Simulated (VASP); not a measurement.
# SnAs (Fm-3m) in VASP: notebook, part 2 of 2

VASP 6.6.1.

## Step 4: Relaxation of cell and atoms, r2SCAN

This run uses another cell than the first one, of 22.92 Å³/atom, 0.963 times its volume.

POSCAR

```
SnAs
1.0
    0.0000000000      2.8405000000      2.8405000000
    2.8405000000      0.0000000000      2.8405000000
    2.8405000000      2.8405000000      0.0000000000
Sn As
1 1
Direct
    0.0000000000      0.0000000000      0.0000000000
    0.5000000000      0.5000000000      0.5000000000
```

INCAR.step1

```
PREC = Accurate
ENCUT = 600
ISMEAR = -1
SIGMA = 0.1
LREAL = F
LASPH = T
NELM = 80
GGA = PE
ALGO = Normal
EDIFF = 1E-4
LWAVE = T
LCHARG = F
```

INCAR.step2

```
PREC = Accurate
ENCUT = 600
EDIFF = 1E-6
ISMEAR = -1
SIGMA = 0.1
LREAL = F
LASPH = T
NELM = 80
ALGO = Normal
ISIF = 3
LWAVE = F
LCHARG = F
METAGGA = R2SCAN
LMIXTAU = T
IBRION = 2
NSW = 60
EDIFFG = -0.02
ISTART = 1
```

KPOINTS

```
regular mesh
0
Gamma
  7 7 7
```

Potentials or basis: VASP PAW PBE potentials, release 64 (Sn_d, As).

Command:

```console
> cat potpaw_PBE.64/Sn_d/POTCAR potpaw_PBE.64/As/POTCAR > POTCAR
> cp INCAR.step1 INCAR
> mpirun -np 1 vasp_std > vasp.out
> cp INCAR.step2 INCAR
> mpirun -np 1 vasp_std > vasp.out
```

OUTCAR:

```text
PREC = Accurate
   ENCUT = 600
   EDIFF = 1E-6
   ISMEAR = -1
   LREAL = F
   LASPH = T
   NELM = 80
   ISIF = 3
   METAGGA = R2SCAN
   IBRION = 2
   NSW = 60
   EDIFFG = -0.02
   ISTART = 1

 ion  position               nearest neighbor table
   1  0.000  0.000  0.000-   2 2.84   2 2.84   2 2.84   2 2.84   2 2.84   2 2.84
   2  0.500  0.500  0.500-   1 2.84   1 2.84   1 2.84   1 2.84   1 2.84   1 2.84

  LATTYP: Found a face centered cubic cell.
 ALAT       =     5.6810000000

  Lattice vectors:

 A1 = (   0.0000000000,   2.8405000000,   2.8405000000)
 A2 = (   2.8405000000,   0.0000000000,   2.8405000000)
 A3 = (   2.8405000000,   2.8405000000,   0.0000000000)

Analysis of symmetry for initial positions (statically):
=====================================================================
 Subroutine PRICEL returns:
 Original cell was already a primitive cell.

 Routine SETGRP: Setting up the symmetry group for a
 face centered cubic supercell.

 Subroutine GETGRP returns: Found 48 space group operations
 (whereof 48 operations were pure point group operations)
 out of a pool of 48 trial point group operations.

The static configuration has the point symmetry O_h .

Analysis of symmetry for dynamics (positions and initial velocities):
=====================================================================
 Subroutine PRICEL returns:
 Original cell was already a primitive cell.

 Routine SETGRP: Setting up the symmetry group for a
 face centered cubic supercell.

 Subroutine GETGRP returns: Found 48 space group operations
 (whereof 48 operations were pure point group operations)
 out of a pool of 48 trial point group operations.

The dynamic configuration has the point symmetry O_h .

 Subroutine INISYM returns: Found 48 space group operations
 (whereof 48 operations are pure point group operations),
 and found     1 'primitive' translations

----------------------------------------------------------------------------------------

[... 102 lines left out ...]
   ISMEAR =    -1;   SIGMA  =   0.10  broadening in eV -4-tet -1-fermi 0-gaus
   EFERMI_NEDOS =   21; number of points for ismear=-14 and -15
   IALGO  =     38    algorithm
   IMIX   =      4    mixing-type and parameters
     AMIX     =   0.40;   BMIX     =  1.00
     AMIX_MAG =   1.60;   BMIX_MAG =  1.00
  volume/ion in A,a.u.               =      22.92       154.66
  Fermi-wavevector in a.u.,A,eV,Ry     =   1.220641  2.306677 20.272193  1.489964
  Thomas-Fermi vector in A             =   2.355851
   LORBIT       =      0    0 simple, 1 ext, 2 COOP (PROOUT), +10 PAW based schemes
   METAGGA = R2SCAN    functional components
   LHFCALC =     F    Hartree Fock is set to
   AEXX    =    0.0000 exact exchange contribution
   IVDW    =     0    specifies the selected vdW correction
   LEPSILON=     F    determine dielectric tensor
   LRPA    =     F    only Hartree local field effects (RPA)
 conjugate gradient relaxation of ions
 non-spin polarized calculation
  energy-cutoff  :      600.00
  volume of cell :       45.84
 maximum number of plane-waves:      1541
   NGX = 17   NGY = 17   NGZ = 17

--------------------------------------- Ionic step        1  -------------------------------------------

 number of electron      19.0000005 magnetization

 Free energy of the ion-electron system (eV)
  ---------------------------------------------------
  ext. energy  EPLUGINS =         0.00000000
  ---------------------------------------------------
  free energy    TOTEN  =       -39.51208499 eV

  energy without entropy =      -39.48547907  energy(sigma->0) =      -39.49878203

------------------------ aborting loop because EDIFF is reached ----------------------------------------

  FORCE on cell =-STRESS in cart. coord.  units (eV):
  Direction    XX          YY          ZZ          XY          YZ          ZX
  --------------------------------------------------------------------------------------
  -------------------------------------------------------------------------------------
  Total        0.8346809      0.8346809      0.8346809      0.0000000      0.0000000     -0.0000000
  in kB       29.1753922     29.1753922     29.1753922      0.0000000      0.0000000     -0.0000000
  external PRESSURE =      29.1753922 kB  Pullay stress =       0.0000000 kB
[... 59 lines left out ...]
--------------------------------------- Ionic step        3  -------------------------------------------

 number of electron      19.0000003 magnetization

 Free energy of the ion-electron system (eV)
  ---------------------------------------------------
  ext. energy  EPLUGINS =         0.00000000
  ---------------------------------------------------
  free energy    TOTEN  =       -39.52775132 eV

  energy without entropy =      -39.50043433  energy(sigma->0) =      -39.51409282

 E-fermi :   6.8022     XC(G=0): -10.8927

 val. band max:        6.4886664634   @ k =  -0.2857   0.2857   0.0000
 cond. band min:       6.8383005898   @ k =   0.1429   0.0000   0.0000
 fundamental gap:      0.3496341264
 Fermi energy:         6.8021933653

 k-point     1 :       0.0000    0.0000    0.0000
  band No.  band energies     occupation
      1     -15.5054      2.00000
      2     -15.5054      2.00000
      3     -15.4878      2.00000
      4     -15.4878      2.00000
      5     -15.4878      2.00000
      6      -6.8842      2.00000
      7       4.2150      2.00000
      8       5.5326      1.99999
      9       5.5326      1.99999
     10       5.5326      1.99999
     11      12.5247      0.00000
     12      12.5247      0.00000
     13      12.5247      0.00000
[... 331 lines left out ...]
  FREE ENERGIE OF THE ION-ELECTRON SYSTEM (eV)
  ---------------------------------------------------
  free  energy   TOTEN  =       -39.5277513184 eV

  energy  without entropy=      -39.5004343283  energy(sigma->0) =      -39.51409282

 reached required accuracy - stopping structural energy minimisation
```

OUTCAR.step1:

```text
PREC = Accurate
   ENCUT = 600
   ISMEAR = -1
   LREAL = F
   LASPH = T
   NELM = 80
[... 532 lines left out ...]
 -----------------------------------------------------------------------------------
      0.00000      0.00000      0.00000         0.000000      0.000000      0.000000
      2.84050      2.84050      2.84050         0.000000     -0.000000     -0.000000
 -----------------------------------------------------------------------------------
    total drift:                                0.000000     -0.000000     -0.000000

  FREE ENERGIE OF THE ION-ELECTRON SYSTEM (eV)
  ---------------------------------------------------
  free  energy   TOTEN  =        -8.5657311104 eV

  energy  without entropy=       -8.5387839997  energy(sigma->0) =       -8.55225756
```

OSZICAR.step1:

```text
N       E                     dE             d eps       ncg     rms          rms(c)
DAV:   1     0.119487667983E+03    0.11949E+03   -0.10179E+04   525   0.202E+03
DAV:   2     0.577610209447E+00   -0.11891E+03   -0.11663E+03   540   0.401E+02
DAV:   3    -0.845647427660E+01   -0.90341E+01   -0.88719E+01   675   0.100E+02
DAV:   4    -0.865951455144E+01   -0.20304E+00   -0.20286E+00   580   0.162E+01
DAV:   5    -0.866646893372E+01   -0.69544E-02   -0.69542E-02   761   0.284E+00    0.282E+00
DAV:   6    -0.857009120571E+01    0.96378E-01   -0.21274E-01   730   0.511E+00    0.166E+00
DAV:   7    -0.856520144589E+01    0.48898E-02   -0.54078E-02   679   0.187E+00    0.558E-01
DAV:   8    -0.856564181111E+01   -0.44037E-03   -0.47000E-03   585   0.865E-01    0.650E-02
DAV:   9    -0.856573111044E+01   -0.89299E-04   -0.39121E-04   635   0.280E-01
   1 F= -.85657311E+01 E0= -.85522576E+01  d E =-.269471E-01
```

Run time: 88 s. Hardware: 1 thread of Intel Xeon Platinum 8488C (Sapphire Rapids), shared host; peak memory 0.2 GiB.

Results:

* Free energy: -39.5278 eV
* Relaxed volume: 23.81 Å³/atom
* Relaxed cell: a = 4.069 Å, b = 4.069 Å, c = 4.069 Å, α = 60.00°, β = 60.00°, γ = 60.00°
* Space group after relaxing (to 0.05 Å): Fm-3m (No. 225)
* Energy gained by relaxing: 7.8 meV/atom
* Ionic steps: 3
* Pressure after relaxing: 0.0 GPa
* Band gap on the k mesh: none (metal or under the smearing width)

The path:
| step | energy change (eV) | largest force (eV/Å) | pressure (GPa) | volume (Å³) |
| --- | --- | --- | --- | --- |
| 1 | 0.0000 | 0.0000 | 2.92 | 45.84 |
| 2 | -0.0109 | 0.0000 | -1.44 | 48.66 |
| 3 | -0.0157 | 0.0000 | -0.01 | 47.62 |

Final structure:
```cif
data_structure
_symmetry_space_group_name_H-M 'P 1'
_symmetry_Int_Tables_number 1
_cell_length_a 4.0686
_cell_length_b 4.0686
_cell_length_c 4.0686
_cell_angle_alpha 60.000
_cell_angle_beta 60.000
_cell_angle_gamma 60.000
_cell_volume 47.62
loop_
_atom_site_label
_atom_site_type_symbol
_atom_site_fract_x
_atom_site_fract_y
_atom_site_fract_z
_atom_site_occupancy
Sn1 Sn 0.00000 0.00000 0.00000 1
As1 As 0.50000 0.50000 0.50000 1
```

Caveat: the PAW data sets were made with another functional, which shifts forces and pressure a little.

## Step 5: Summary

| task | cell | k mesh | cutoff (eV) | gap on the mesh (eV) | pressure (GPa) |
| --- | --- | --- | --- | --- | --- |
| single point | Fm-3m, 23.79 Å³/atom | 7 × 7 × 7 | 520 | none | 0.0 |
| single point | Fm-3m, 23.79 Å³/atom | 9 × 9 × 9 | 520 | none | 0.1 |
| relaxation of cell and atoms | relaxed | 7 × 7 × 7 | 600 | none | 0.0 |

Alike in all rows: level r2SCAN; potentials or basis VASP PAW PBE potentials, release 64 (Sn_d, As); no spin polarisation; smearing fermi-dirac 0.1 eV.

Caveats: the PAW data sets were made with another functional, which shifts forces and pressure a little.

Absolute energies hang on the potentials; compare differences alone.
